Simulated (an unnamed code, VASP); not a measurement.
**Cross-check of Cs2CoAgF6 between VASP and the unnamed code**

Aim: how closely do two programs agree when they are given the same cell, functional and k mesh? The cell is taken from a series of runs on this material, whose earlier steps may have relaxed, scaled, displaced or heated it; both programs get it as it stands.

Method: plane waves, with VASP 6.6.1 beside it; PBE0 form with 75 % exact exchange, in the unnamed code.

In doubt: one-shot GW on d or f shells is unsure, so the values of those runs are not to be relied on.

### 1. Starting point

It takes space group Fm-3m (No. 225, cubic). The conventional cell has a = 8.946 Å, b = 8.946 Å, c = 8.946 Å, α = 90.00°, β = 90.00°, γ = 90.00°. Nearest to Cs lie 12 F at 3.18 Å. Nearest to Co lie 6 F at 1.90 Å. Nearest to Ag lie 6 F at 2.57 Å. F has 1 Co at 1.90 Å and 1 Ag at 2.57 Å and 4 Cs at 3.18 Å nearest. Farther neighbours and most contacts between anions are not listed.

### 2. The unnamed code: G0W0 gap, PBE0 form with 75 % exact exchange

The unnamed code runs on its PAW soft_1 files.

Quasiparticle shifts depend on high empty states and on the cores, so they are the hardest test of two PAW sets.

File input.yaml:

```yaml
crystal:
  lattice:
    - [0.0, 4.4729692616, 4.4729692616]
    - [4.4729692616, 0.0, 4.4729692616]
    - [4.4729692616, 4.4729692616, 0.0]
  atoms:
    - { symbol: Cs, position: [0.25, 0.25, 0.25] }
    - { symbol: Cs, position: [0.75, 0.75, 0.75] }
    - { symbol: Co, position: [0.0, 0.0, 0.0] }
    - { symbol: Ag, position: [0.5, 0.5, 0.5] }
    - { symbol: F, position: [0.212751416, 0.212751416, 0.787248584] }
    - { symbol: F, position: [0.212751416, 0.787248584, 0.787248584] }
    - { symbol: F, position: [0.787248584, 0.787248584, 0.212751416] }
    - { symbol: F, position: [0.212751416, 0.787248584, 0.212751416] }
    - { symbol: F, position: [0.787248584, 0.212751416, 0.787248584] }
    - { symbol: F, position: [0.787248584, 0.212751416, 0.212751416] }
kpoints:
  mp_grid: { grid: [2, 2, 2] }
hamiltonian:
  xc: { exchange: pbe, correlation: pbe, exx: { coeff: 0.75 } }
  pseudopotentials: { kind: paw, paw: { folder: soft_1 } }
scf:
  occupations: { method: fixed }
gw:
  n_empty_bands: 746
  ecut_chi: 150.0
  qp_bands: [v3, c3]
  qp_kpoints: band_edges
  screening: { model: contour_deformation }
```

Run with:

```bash
$ dft run input.yaml --threads 2 --pin off --max-ram 92160MiB --backend cuda --events-out ev --progress --plain --runs-dir out --devices 1 --max-vram 13GiB
```

Numbers of over 12 decimals in the logs are rounded to 6 here.

What it wrote:

```text
GPUs: using 1 of 1 available (devices: 1).
Engine: dft, x86_64-unknown-linux-gnu
Pseudopotentials: kind: paw
Pseudopotential: Cs, paw, valence charge 9, recommended cutoff 420 eV (normal), soft_1/Cs.paw
Pseudopotential: Co, paw, valence charge 17, recommended cutoff 420 eV (normal), soft_1/Co.paw
Pseudopotential: Ag, paw, valence charge 19, recommended cutoff 420 eV (normal), soft_1/Ag.paw
Pseudopotential: F, paw, valence charge 7, recommended cutoff 420 eV (normal), soft_1/F.paw
Functional definition: unnamed
  parameter a_1 = 0.75
  exchange = (1 - a_1)*pbe_x + a_1*exact_x
  correlation = pbe_c
davidson cushion auto → on  (no smearing: the cushion is to keep the highest requested band from converging to the state above it; pin scf.eigensolver.cushion to override)
device memory: the entry about to start is reckoned to put 2.7 GiB on a device that reports 39.0 GiB free (of which the cap on the GPU budget leaves the run 13.0 GiB)
GPU FFT provider: cuFFT
GPU libraries: cuBLAS 13.8.2, cuFFT 12.4.0, cuSOLVER 12.3.4
Crystal: 10 atoms, lattice volume = 178.985 Å³
Basis set: ecut = 420 eV, 3479 PW (Γ)
Bands: 58, of which v1, the nominal top of the filled ones, is band 48 counted from 1 (47 counted from 0)
Symmetry: 48 space group operations
Space group: Fm-3m (ITA 225), of the structure as read, at distance tolerance 5.6e-5 Å
k-points: 3 of 8
Non-local potential: Cs, projectors of the file, l = 0: 3, l = 1: 2, l = 2: 2, l = 3: 2
Non-local potential: Co, projectors of the file, l = 0: 3, l = 1: 2, l = 2: 3, l = 3: 1
Non-local potential: Ag, projectors of the file, l = 0: 3, l = 1: 2, l = 2: 2, l = 3: 1
Non-local potential: F, projectors of the file, l = 0: 2, l = 1: 2, l = 2: 1
PAW form: soft (Blöchl's): semilocal exchange-correlation on the pseudo side does not see the compensation charge
PAW frozen core: Cs, regenerated for the run's functional, and the local potential with it (the file was generated under x = pbe(κ = 0.804, μ = 0.219515), c = pbe(β = 0.066725))
PAW frozen core: Co, regenerated for the run's functional, and the local potential with it (the file was generated under x = pbe(κ = 0.804, μ = 0.219515), c = pbe(β = 0.066725))
PAW frozen core: Ag, regenerated for the run's functional, and the local potential with it (the file was generated under x = pbe(κ = 0.804, μ = 0.219515), c = pbe(β = 0.066725))
PAW frozen core: F, regenerated for the run's functional, and the local potential with it (the file was generated under x = pbe(κ = 0.804, μ = 0.219515), c = pbe(β = 0.066725))
PAW one-centre angular grid: Cs, 194 points (default); XC on 64 Gauss nodes
PAW one-centre angular grid: Co, 590 points (default); XC on 64 Gauss nodes
PAW one-centre angular grid: Ag, 590 points (default); XC on 64 Gauss nodes
PAW one-centre angular grid: F, 110 points (default); XC on 64 Gauss nodes
Initial density: superposition of atomic densities (chi_scale 0.1, normalization cell, long waves kept (reshape's long-wave potential 0.01 eV rms))
Initial wavefunctions: pseudopotential atomic-orbital guess
GPU buffer pool allocated for 91125 grid points (all kernels)
GPU transforms: local potential and band sums: pruned to the plane-wave sphere, on 45×45×45
Functional: x = pbe(κ = 0.804, μ = 0.219515), c = pbe(β = 0.066725), warm-up for x = 0.25 pbe(κ = 0.804, μ = 0.219515) + 0.75 exact, c = pbe(β = 0.066725)
SCF iter   1: F=—  HF=-28936.934521 eV  |F-HF|=—  |Δ(HF+E_count)|=         —  Δρ=3.33e-1  dr2=1.62e2  ethr=1.00e-1  ⟨swp⟩=7.7  Hψ=600  notcnv=0
preconditioner: auto → none  [insulator: Δε(μ)=0.235 eV  Ē_g=12.365 eV  n_scr=58 (ndim 8)  ℏωp=24.8 eV  f_vac=0.014]
SCF iter   2: F=—  HF=-29051.846766 eV  |F-HF|=—  |Δ(HF+E_count)|=    1.15e2  Δρ=6.56e-1  dr2=7.46e2  ethr=1.00e-1  ⟨swp⟩=5.0  Hψ=550  notcnv=0  recentre
iter 3 solved again at ethr=8.66e-3 eV; its pass at ethr=1.00e-1 eV (dr2=8.31e0 eV) is discarded
SCF iter   3: F=—  HF=-28913.994299 eV  |F-HF|=—  |Δ(HF+E_count)|=    1.38e2  Δρ=7.03e-2  dr2=8.49e0  ethr=8.66e-3  ⟨swp⟩=2.7  Hψ=927  notcnv=0
SCF iter   4: F=—  HF=-28913.173089 eV  |F-HF|=—  |Δ(HF+E_count)|=   8.21e-1  Δρ=4.39e-2  dr2=1.49e0  ethr=8.66e-3  ⟨swp⟩=3.0  Hψ=395  notcnv=0
SCF iter   5: F=—  HF=-28913.374659 eV  |F-HF|=—  |Δ(HF+E_count)|=   2.02e-1  Δρ=3.86e-2  dr2=1.99e0  ethr=1.55e-3  ⟨swp⟩=4.0  Hψ=517  notcnv=0
SCF iter   6: F=—  HF=-28913.015464 eV  |F-HF|=—  |Δ(HF+E_count)|=   3.59e-1  Δρ=9.23e-3  dr2=1.12e-1  ethr=1.55e-3  ⟨swp⟩=3.0  Hψ=430  notcnv=0
SCF iter   7: F=—  HF=-28912.999342 eV  |F-HF|=—  |Δ(HF+E_count)|=   1.61e-2  Δρ=7.88e-3  dr2=7.82e-2  ethr=1.16e-4  ⟨swp⟩=3.0  Hψ=423  notcnv=0
SCF iter   8: F=—  HF=-28912.979092 eV  |F-HF|=—  |Δ(HF+E_count)|=   2.02e-2  Δρ=3.84e-3  dr2=1.85e-2  ethr=8.14e-5  ⟨swp⟩=3.0  Hψ=393  notcnv=0
[...]
SCF 3 stopped early in 4 iterations: F = -28944.339125 eV  dr2 = 2.76e-6
hybrid outer 2: dexx = +1.632e-3 eV, tail = 1.67e-4 eV, Δε = 1.04e-1 eV (about 1.10e-2 eV left of the loop's levels)
GPU FFT provider: cuFFT
GPU libraries: cuBLAS 13.8.2, cuFFT 12.4.0, cuSOLVER 12.3.4
GPU buffer pool allocated for 91125 grid points (all kernels)
GPU transforms: local potential and band sums: pruned to the plane-wave sphere, on 45×45×45
[...]
GPU FFT provider: cuFFT
GPU libraries: cuBLAS 13.8.2, cuFFT 12.4.0, cuSOLVER 12.3.4
GPU buffer pool allocated for 91125 grid points (all kernels)
GPU transforms: local potential and band sums: pruned to the plane-wave sphere, on 45×45×45
Exchange kernel: α = 0.7500, full range, Wigner–Seitz truncation, v(0) = 4404.0335 eV·Å³, q-mesh 2×2×2, nearest image of the exchange supercell L = 12.65 Å, pair-density grid 27×27×27, without the augmentation charges, whose exchange is taken in its separable form by FFT convolution over the k-point mesh (sized by the pseudopotential files, 36×36×36 at the most), smooth part of the exact exchange by density-matrix convolution in up to 1.34 GiB of GPU memory as planned if the GPU has room (build and FFT work areas not counted)
Frozen-core exchange: fock
SCF iter   1: F=—  HF=-28944.339068 eV  |F-HF|=—  |Δ(HF+E_count)|=         —  Δρ=6.39e-6  dr2=4.78e-8  ethr=9.36e-9  ⟨swp⟩=3.0  Hψ=392  notcnv=0
preconditioner: auto → none  [insulator: Δε(μ)=11.955 eV  Ē_g=22.651 eV  n_scr=58 (ndim 8)  ℏωp=24.5 eV  f_vac=0.105]
SCF iter   2: F=-28944.339068 eV  HF=-28944.339068 eV  |F-HF|=2.21e-8  |Δ(HF+E_count)|=   1.96e-7  Δρ=6.60e-6  dr2=3.36e-8  ethr=2.43e-11  ⟨swp⟩=5.3  Hψ=687  notcnv=0
SCF 5 converged in 2 iterations: F = -28944.339068 eV  dr2 = 3.36e-8
hybrid outer 4: dexx = +2.025e-7 eV, tail = 8.23e-8 eV, Δε = 1.60e-3 eV (about 5.42e-4 eV left of the loop's levels)
device memory: the entry about to start is reckoned to put 4.4 GiB on a device that reports 39.2 GiB free (of which the cap on the GPU budget leaves the run 13.0 GiB)
NSCF: frozen V_eff on 3 k-points
Exchange-term sweep: 0 of 3 (spin, k) points
Exchange-term sweep: 1 of 3 (spin, k) points
Exchange-term sweep: 2 of 3 (spin, k) points
Exchange-term sweep: 3 of 3 (spin, k) points
G₀W₀ screening: q 1/3
[... further progress lines ...]
device memory: the entry about to start is reckoned to put 1.3 GiB on a device that reports 49.6 GiB free (of which the cap on the GPU budget leaves the run 13.0 GiB)
NSCF: frozen V_eff on 1 k-points
device memory: the entry about to start is reckoned to put 1.3 GiB on a device that reports 49.6 GiB free (of which the cap on the GPU budget leaves the run 13.0 GiB)
NSCF: frozen V_eff on 1 k-points
hybrid SCF converged: 4 outer / 18 inner (+11 warm-up), last move |dexx| = 2.03e-7 eV, tail = 8.23e-8 eV
Stability not checked: this state was not tested for a lower state beside it, because the functional holds exact exchange (a hybrid, or Hartree-Fock), whose exchange loop this test does not read (fock_operator; see scf.lower_state_search)
Free energy (F): -28944.339068 eV
Frozen-core exchange: fock
Harris-Foulkes:  -28944.339068 eV  (|F-HF|=2.21e-8)
Internal energy: -28944.339068 eV  (E = F + TS)
E sigma→0 (E₀):  -28944.339068 eV
Fermi energy:    -1.458540 eV
--- Per-component energies (eV) ---
  E_band       = -1914.718841
  E_kinetic    = 2257.315893
  E_local      = -12630.079345  (includes V_loc(G=0)·N_el)
  E_nonlocal   = 1007.627263
  E_hartree    = 5492.209932
  E_xc         = -332.183316
  E_vxc        = -368.622734  (∫ρ·V_xc dr)
  E_exx        = -1199.989058  (= α·E_x^exact, valence–valence)
  E_paw        = -16450.171699  (= ΣΔE_a)
  E_vpaw       = -765.401837  (= ΣTr[D̂ρ^β])
  E_aug_tail   = 0.004447  (compensation charges beyond the density's cutoff)
  E_ewald      = -7085.283487
  E_core_change = -3.789697  (= ΣΔE_core)
  E_smearing   = -0.000000  (= −TS)
  E_closure    = 0.000000  (closes the sum)
  Σ components = -28944.339068   (vs F -28944.339068, Δ=-3.64e-12)
--- Band table (eV) ---
  k-point 0: bands = [... 44 lower, -2.1535, -2.1535, -1.7296, -1.7296, 11.0189, 11.6296, 11.6296, 14.0716]
  k-point 1: bands = [... 44 lower, -2.1390, -2.1297, -1.4585, -1.4585, 11.3793, 11.3793, 12.0482, 14.5688]
  k-point 2: bands = [... 44 lower, -2.0565, -2.0565, -1.8375, -1.7289, 10.4960, 11.6483, 13.3079, 14.1090]
  guard bands above this table: 6 of the run's 58 bands. The solve was not asked for them (output.publish_guard_bands: true or output.eigenvalues: true publishes all)
--- G₀W₀: contour deformation, 5 samples at zero and on the imaginary axis and 1 off it, 8 q-points, 746 empty bands' worth ---
  eigenvalues of the whole cell's RPA ε∞ on this k-mesh (on a slab, of 1 + 4πα/V) = 1.7703, 1.7703, 1.7703; static W/v taken at q = 0 is 0.564888
  bands read: the sum over 794 bands ends inside a degenerate multiplet in 3 slots, whose members it reads at an even weight; the widest, k=0: bands 794 to 795 (counted from 1) at 1/2 each
  gw.qp_kpoints: band_edges: 3 of 3 stored k-points solved, in 1 pass; an edge of the gap read off the rows below is read off those points alone
    ik  band        ε_KS         Σx   Σc(E_QP)       V_xc       Z   E_QP_lin       E_QP  E_QP is
     0    46     -2.1535   -35.5486     2.8782   -34.9718  0.8910     0.1328     0.1480  root
     0    47     -1.7296   -35.9543     2.8123   -35.4589  0.8902     0.5723     0.5872  root
     0    48     -1.7296   -35.9543     2.8123   -35.4589  0.8902     0.5723     0.5872  root
     0    49     11.0189    -6.0817    -2.9540    -8.3419  0.9229    10.3259    10.3249  root
     0    50     11.6296   -20.8423    -5.3365   -24.9420  0.8515    10.3994    10.3927  root
     0    51     11.6296   -20.8423    -5.3365   -24.9420  0.8515    10.3994    10.3927  root
     1    46     -2.1297   -35.3743     2.8474   -34.8064  0.8913     0.1350     0.1498  root
     1    47     -1.4585   -35.7181     2.9773   -35.1387  0.8892     0.9235     0.9394  root
     1    48     -1.4585   -35.7181     2.9773   -35.1387  0.8892     0.9235     0.9394  root
     1    49     11.3793   -19.7617    -5.2934   -23.8040  0.8559    10.1349    10.1282  root
     1    50     11.3793   -19.7617    -5.2934   -23.8040  0.8559    10.1349    10.1282  root
     1    51     12.0482    -6.8654    -2.9713    -9.1441  0.9184    11.3566    11.3555  root
     2    46     -2.0565   -35.4679     2.9357   -34.8656  0.8898     0.2613     0.2769  root
     2    47     -1.8375   -36.0465     2.8788   -35.5035  0.8910     0.4829     0.4983  root
     2    48     -1.7289   -35.9605     2.8128   -35.4650  0.8902     0.5736     0.5885  root
     2    49     10.4960   -14.2760    -4.5506   -17.7009  0.8823     9.3745     9.3703  root
     2    50     11.6483   -21.0392    -5.3691   -25.1635  0.8505    10.4104    10.4035  root
     2    51     13.3079   -13.3932    -3.9313   -16.4341  0.8823    12.4204    12.4176  root
```

The job ended after 50 s (1 × NVIDIA H100 80GB HBM3 (shared by up to 6 runs) with 2 threads of AMD EPYC 7R13 (Zen 3), shared host; peak memory 1.7 GiB).

The column dr2 measures how far the density is from self-consistency, as an energy; F and HF (Harris–Foulkes) agree once it is small.

[end of part 1 of 2]

[Lines on the potential files, build, host, timing and source positions are cut from VASP's logs without a mark.]

[Logs are printed without paths, hosts, clocks, repeated set-up lines and the standing remarks that a program may print on its own settings, such as how far it seeks lower states.]

[Hosts, paths, dates, database ids (printed as entryN), source tags and the programs' standing remarks are cut or masked in the printed files.]

[VASP runs that did not converge can be left out without a line of their own.]
